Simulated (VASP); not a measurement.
# ScZn (R-3m) in VASP: a series of runs

The runs below take ScZn through electric field gradients, with PBEsol.

Everything below comes from runs of VASP 6.6.1. Logs are shortened: lines on timing, memory, paths and dates and some standing lists are left out, and cuts for length are marked.

## (1) The cell of the first run

Symmetry: R-3m, No. 166, trigonal system. Conventional cell: a = 4.785 Å, b = 4.785 Å, c = 5.686 Å, α = 90.00°, β = 90.00°, γ = 120.00°. Within 3.7 Å of Sc (site symmetry -3m) lie 8 Zn at 2.84 to 2.92 Å and 6 Sc at 3.35 Å. Zn (site symmetry -3m) has 8 Sc at 2.84 to 2.92 Å and 6 Zn at 3.35 Å within 3.7 Å.

## (2) Electric field gradients, PBEsol (equal xy, yz and zx shear strains of -2 %)

INCAR

```
PREC = Accurate
ENCUT = 520
EDIFF = 1E-8
ISMEAR = -1
SIGMA = 0.03
LREAL = F
LASPH = T
NELM = 80
ALGO = Normal
ISIF = 2
LWAVE = F
LCHARG = F
GGA = PS
LEFG = T
NBANDS = 18
```

KPOINTS

```
regular mesh
0
Gamma
  10 10 10
```

POSCAR

```
ScZn
1.0
    3.3500000000     -0.0335000000     -0.0335000000
   -0.0335000000      3.3500000000     -0.0335000000
   -0.0335000000     -0.0335000000      3.3500000000
Sc Zn
1 1
Direct
    0.0000000000      0.0000000000      0.0000000000
    0.5000000000      0.5000000000      0.5000000000
```

Potentials or basis: VASP PAW PBE potentials, release 64 (Sc_sv, Zn).

Run with:

```
$ cat potpaw_PBE.64/Sc_sv/POTCAR potpaw_PBE.64/Zn/POTCAR > POTCAR
$ mpirun -np 1 vasp_std > vasp.out
```

OUTCAR:

```text
PREC = Accurate
   ENCUT = 520
   EDIFF = 1E-8
   ISMEAR = -1
   LREAL = F
   LASPH = T
   NELM = 80
   ISIF = 2
   GGA = PS

 ion  position               nearest neighbor table
   1  0.000  0.000  0.000-   2 2.84   2 2.84   2 2.92   2 2.92   2 2.92   2 2.92   2 2.92   2 2.92

   2  0.500  0.500  0.500-   1 2.84   1 2.84   1 2.92   1 2.92   1 2.92   1 2.92   1 2.92   1 2.92

  LATTYP: Found a trigonal (rhomboedric) cell.
 ALAT       =     3.3503349833
 COS(alpha) =    -0.0198960208

  Lattice vectors:

 A1 = (   3.3500000000,  -0.0335000000,  -0.0335000000)
 A2 = (  -0.0335000000,   3.3500000000,  -0.0335000000)
 A3 = (  -0.0335000000,  -0.0335000000,   3.3500000000)

Analysis of symmetry for initial positions (statically):
=====================================================================
 Subroutine PRICEL returns:
 Original cell was already a primitive cell.

 Routine SETGRP: Setting up the symmetry group for a
 trigonal (rhombohedral) supercell.

 Subroutine GETGRP returns: Found 12 space group operations
 (whereof 12 operations were pure point group operations)
 out of a pool of 12 trial point group operations.

The static configuration has the point symmetry D_3d.

Analysis of symmetry for dynamics (positions and initial velocities):
=====================================================================
 Subroutine PRICEL returns:
 Original cell was already a primitive cell.

 Routine SETGRP: Setting up the symmetry group for a
 trigonal (rhombohedral) supercell.

 Subroutine GETGRP returns: Found 12 space group operations
 (whereof 12 operations were pure point group operations)
 out of a pool of 12 trial point group operations.

The dynamic configuration has the point symmetry D_3d.

 Subroutine INISYM returns: Found 12 space group operations
 (whereof 12 operations are pure point group operations),
 and found     1 'primitive' translations

----------------------------------------------------------------------------------------

                                     Primitive cell

  volume of cell :      37.5840

  direct lattice vectors                    reciprocal lattice vectors
     3.350000000 -0.033500000 -0.033500000     0.298567779  0.003015836  0.003015836
    -0.033500000  3.350000000 -0.033500000     0.003015836  0.298567779  0.003015836
    -0.033500000 -0.033500000  3.350000000     0.003015836  0.003015836  0.298567779

  length of vectors
     3.350334983  3.350334983  3.350334983     0.298598241  0.298598241  0.298598241

  position of ions in fractional coordinates (direct lattice)
     0.000000000  0.000000000  0.000000000
     0.500000000  0.500000000  0.500000000

  ion indices of the primitive-cell ions
   primitive index   ion index
                 1           1
                 2           2

----------------------------------------------------------------------------------------

 KPOINTS: regular mesh

Automatic generation of k-mesh.
 Grid dimensions read from file:
 generate k-points for:   10   10   10

 Generating k-lattice:

  Cartesian coordinates                     Fractional coordinates (reciprocal lattice)
     0.029856778  0.000301584  0.000301584     0.100000000  0.000000000  0.000000000
     0.000301584  0.029856778  0.000301584     0.000000000  0.100000000  0.000000000
     0.000301584  0.000301584  0.029856778     0.000000000  0.000000000  0.100000000

  Length of vectors
     0.029859824  0.029859824  0.029859824

  Shift w.r.t. Gamma in fractional coordinates (k-lattice)
     0.000000000  0.000000000  0.000000000

 Subroutine IBZKPT returns following result:
 ===========================================

 Found    116 irreducible k-points:

 Following reciprocal coordinates:
            Coordinates               Weight
  0.000000  0.000000  0.000000      1.000000
  0.100000  0.000000  0.000000      6.000000
  0.200000  0.000000  0.000000      6.000000
  0.300000 -0.000000 -0.000000      6.000000
  0.400000  0.000000  0.000000      6.000000
  0.500000  0.000000  0.000000      3.000000
[... 16 lines left out ...]
  0.300000  0.300000 -0.000000      6.000000
  0.400000  0.300000  0.000000     12.000000
 [... further k-points ...]
   k-points           NKPTS =    116   k-points in BZ     NKDIM =    116   number of bands    NBANDS=     18
   number of dos      NEDOS =    301   number of ions     NIONS =      2
   total plane-waves  NPLWV =  21952
   dimension x,y,z NGX =    28 NGY =   28 NGZ =   28
   dimension x,y,z NGXF=    56 NGYF=   56 NGZF=   56
   ions per type =               1   1
   NGX,Y,Z   is equivalent  to a cutoff of  13.89, 13.89, 13.89 a.u.
   NGXF,Y,Z  is equivalent  to a cutoff of  27.79, 27.79, 27.79 a.u.
 SYSTEM =  unknown system
   PREC   = accura    normal or accurate (medium, high low for compatibility)
   ISTART =      0    job   : 0-new  1-cont  2-samecut
   ICHARG =      2    charge: 1-file 2-atom 10-const
   ISPIN  =      1    spin polarized calculation?
   LNONCOLLINEAR =      F non collinear calculations
   LSORBIT =      F    spin-orbit coupling
   LASPH  =      T    aspherical Exc in radial PAW
   ENCUT  =  520.0 eV  38.22 Ry    6.18 a.u.   6.23  6.23  6.23*2*pi/ulx,y,z
   NELM   =     80;   NELMIN=  2; NELMDL= -5     # of ELM steps
   EDIFF  = 0.1E-07   stopping-criterion for ELM
   LREAL  =      F    real-space projection
   EDIFFG = 0.1E-06   stopping-criterion for IOM
   NSW    =      0    number of steps for IOM
   IBRION =     -1    ionic relax: 0-MD 1-quasi-New 2-CG
   NFREE  =      0    steps in history (QN), initial steepest desc. (CG)
   ISIF   =      2    stress and relaxation
   ISYM   =      2    0-nonsym 1-usesym 2-fastsym
   POTIM  = 0.5000    time-step for ionic-motion
   TEBEG  =    0.0;   TEEND  =   0.0 temperature during run
   PSTRESS=    0.0 pullay stress
   NELECT =      23.0000    total number of electrons
   NUPDOWN=      -1.0000    fix difference up-down
   EMIN   =  10.00;   EMAX   =-10.00  energy-range for DOS
   EFERMI =   0.00;   METHOD = LEGACY
   ISMEAR =    -1;   SIGMA  =   0.03  broadening in eV -4-tet -1-fermi 0-gaus
   EFERMI_NEDOS =   21; number of points for ismear=-14 and -15
   IALGO  =     38    algorithm
   IMIX   =      4    mixing-type and parameters
     AMIX     =   0.40;   BMIX     =  1.00
     AMIX_MAG =   1.60;   BMIX_MAG =  1.00
  volume/ion in A,a.u.               =      18.79       126.81
  Fermi-wavevector in a.u.,A,eV,Ry     =   1.389898  2.626527 26.283970  1.931817
  Thomas-Fermi vector in A             =   2.513885
   LORBIT       =      0    0 simple, 1 ext, 2 COOP (PROOUT), +10 PAW based schemes
   GGA     = PS    functional components
   LHFCALC =     F    Hartree Fock is set to
   AEXX    =    0.0000 exact exchange contribution
   IVDW    =     0    specifies the selected vdW correction
   LEPSILON=     F    determine dielectric tensor
   LRPA    =     F    only Hartree local field effects (RPA)
 non-spin polarized calculation
  energy-cutoff  :      520.00
  volume of cell :       37.58
 maximum number of plane-waves:      1028
 NGX is ok and might be reduce to    28
   NGX = 13   NGY = 13   NGZ = 13

 number of electron      22.9999995 magnetization

 Free energy of the ion-electron system (eV)
  ---------------------------------------------------
  ext. energy  EPLUGINS =         0.00000000
  ---------------------------------------------------
  free energy    TOTEN  =        -8.93815921 eV

  energy without entropy =       -8.93149754  energy(sigma->0) =       -8.93482837

 E-fermi :   3.5358     XC(G=0): -10.9320

 val. band max:        3.5320075406   @ k =   0.3000   0.2000   0.2000
 cond. band min:       3.5388850573   @ k =   0.5000   0.3000   0.1000
 fundamental gap:      0.0068775167
 Fermi energy:         3.5357635061

 k-point     1 :       0.0000    0.0000    0.0000
  band No.  band energies     occupation
      1     -45.9421      2.00000
      2     -24.5801      2.00000
      3     -24.5767      2.00000
      4     -24.5767      2.00000
      5      -4.0921      2.00000
      6      -3.6072      2.00000
[... 10 lines left out ...]
     17       8.9538      0.00000
     18       8.9538      0.00000

 k-point     2 :       0.1000    0.0000    0.0000
  band No.  band energies     occupation
      1     -45.9406      2.00000
      2     -24.5954      2.00000
      3     -24.5774      2.00000
      4     -24.5752      2.00000
      5      -3.9446      2.00000
      6      -3.5988      2.00000
[... 10 lines left out ...]
     17       9.3385      0.00000
     18       9.3576      0.00000

 k-point     3 :       0.2000    0.0000    0.0000
  band No.  band energies     occupation
      1     -45.9368      2.00000
      2     -24.6408      2.00000
      3     -24.5737      2.00000
      4     -24.5714      2.00000
      5      -3.6147      2.00000
      6      -3.5767      2.00000
[... 10 lines left out ...]
     17      10.2829      0.00000
     18      10.3121      0.00000

 k-point     4 :       0.3000   -0.0000   -0.0000
  band No.  band energies     occupation
      1     -45.9320      2.00000
      2     -24.6965      2.00000
      3     -24.5691      2.00000
      4     -24.5668      2.00000
      5      -3.5494      2.00000
      6      -3.5127      2.00000
[... 10 lines left out ...]
     17      11.4552      0.00000
     18      11.5276      0.00000

 k-point     5 :       0.4000    0.0000    0.0000
  band No.  band energies     occupation
      1     -45.9282      2.00000
      2     -24.7411      2.00000
      3     -24.5653      2.00000
      4     -24.5630      2.00000
      5      -3.5272      2.00000
      6      -3.4624      2.00000
[... 10 lines left out ...]
     17      12.7578      0.00000
     18      12.8668      0.00000

 k-point     6 :       0.5000    0.0000    0.0000
  band No.  band energies     occupation
      1     -45.9267      2.00000
      2     -24.7581      2.00000
      3     -24.5639      2.00000
      4     -24.5616      2.00000
      5      -3.5187      2.00000
      6      -3.4449      2.00000
[... 307 lines left out ...]
 k-point    21 :      -0.3000    0.2000    0.0000
  band No.  band energies     occupation
      1     -45.9269      2.00000
      2     -24.6885      2.00000
      3     -24.6277      2.00000
      4     -24.5624      2.00000
      5      -3.5337      2.00000
      6      -3.4659      2.00000
[... 10 lines left out ...]
     17       9.3676      0.00000
     18      12.0249      0.00000

 k-point    22 :      -0.2000    0.2000    0.0000
  band No.  band energies     occupation
      1     -45.9316      2.00000
      2     -24.6365      2.00000
      3     -24.6311      2.00000
      4     -24.5672      2.00000
      5      -3.5566      2.00000
      6      -3.4603      2.00000
[... 10 lines left out ...]
     17       8.8190      0.00000
     18      11.1589      0.00000

 k-point    23 :       0.3000    0.3000   -0.0000
  band No.  band energies     occupation
      1     -45.9222      2.00000
      2     -24.6838      2.00000
      3     -24.6800      2.00000
      4     -24.5576      2.00000
      5      -3.5290      2.00000
      6      -3.4977      2.00000
[... 10 lines left out ...]
     17       8.6860      0.00000
     18      12.5584      0.00000

 k-point    24 :       0.4000    0.3000    0.0000
  band No.  band energies     occupation
      1     -45.9184      2.00000
      2     -24.7246      2.00000
      3     -24.6761      2.00000
      4     -24.5537      2.00000
      5      -3.5506      2.00000
      6      -3.5122      2.00000
[... 10 lines left out ...]
     17       9.0427      0.00000
     18      11.4956      0.00000

 [... further k-points ...]

------------------------ aborting loop because EDIFF is reached ----------------------------------------

  FORCE on cell =-STRESS in cart. coord.  units (eV):
  Direction    XX          YY          ZZ          XY          YZ          ZX
  --------------------------------------------------------------------------------------
  -------------------------------------------------------------------------------------
  Total       -0.7151261     -0.7151261     -0.7151261      0.3313397      0.3313397      0.3313397
  in kB      -30.4852636    -30.4852636    -30.4852636     14.1247512     14.1247512     14.1247512
  external PRESSURE =     -30.4852636 kB  Pullay stress =       0.0000000 kB

 VOLUME and BASIS-vectors are now :
 -----------------------------------------------------------------------------
  energy-cutoff  :      520.00
  volume of cell :       37.58
      direct lattice vectors                 reciprocal lattice vectors
     3.350000000 -0.033500000 -0.033500000     0.298567779  0.003015836  0.003015836
    -0.033500000  3.350000000 -0.033500000     0.003015836  0.298567779  0.003015836
    -0.033500000 -0.033500000  3.350000000     0.003015836  0.003015836  0.298567779

 POSITION                                       TOTAL-FORCE (eV/Angst)
 -----------------------------------------------------------------------------------
      0.00000      0.00000      0.00000        -0.000000     -0.000000      0.000000
      1.64150      1.64150      1.64150         0.000000      0.000000      0.000000
 -----------------------------------------------------------------------------------
    total drift:                                0.000000      0.000000      0.000000

  FREE ENERGIE OF THE ION-ELECTRON SYSTEM (eV)
  ---------------------------------------------------
  free  energy   TOTEN  =        -8.9381592141 eV

  energy  without entropy=       -8.9314975350  energy(sigma->0) =       -8.93482837

 Electric field gradients (V/A^2)
---------------------------------------------------------------------
 ion       V_xx      V_yy      V_zz      V_xy      V_xz      V_yz
---------------------------------------------------------------------
   1       0.000    -0.000     0.000    -1.756    -1.756    -1.756
   2       0.000    -0.000    -0.000    -0.065    -0.065    -0.065
---------------------------------------------------------------------

 Electric field gradients after diagonalization (V/A^2)
 (convention: |V_zz| > |V_xx| > |V_yy|)
----------------------------------------------------------------------
 ion       V_xx      V_yy      V_zz     asymmetry (V_yy - V_xx)/ V_zz
----------------------------------------------------------------------
   1       1.756     1.756    -3.511       0.000
   2       0.065     0.065    -0.129       0.000
----------------------------------------------------------------------

           NMR quadrupolar parameters

 Cq : quadrupolar parameter    Cq=e*Q*V_zz/h
 eta: asymmetry parameters     (V_yy - V_xx)/ V_zz
 Q  : nuclear electric quadrupole moment in mb (millibarn)
----------------------------------------------------------------------
 ion       Cq(MHz)       eta       Q (mb)
----------------------------------------------------------------------
   1      -0.008       0.000       1.000
   2      -0.000       0.000       1.000
----------------------------------------------------------------------
```

It took 90 s on 1 thread of Intel Xeon 6975P-C, shared host; peak memory 0.22 GiB.

Results:

* Free energy: -8.9382 eV
* Pressure: -3.0 GPa

Stress tensor (GPa, compression positive):
```
-3.05  1.41  1.41
 1.41 -3.05  1.41
 1.41  1.41 -3.05
```

Electric field gradients, principal values (V/Å²):
| atom | least | middle | greatest (by size) |
| --- | --- | --- | --- |
| 1 Sc | 1.756 | 1.756 | -3.511 |
| 2 Zn | 0.065 | 0.065 | -0.129 |

Caveat: the cell differs from its parent crystal (equal xy, yz and zx shear strains of -2 %); without QUAD_EFG the Cq values of the log hold for a quadrupole moment of 1 mb, not for the nuclei; the PAW data sets were made with another functional, which shifts forces and pressure a little.

(Continued in part 2 of 2.)
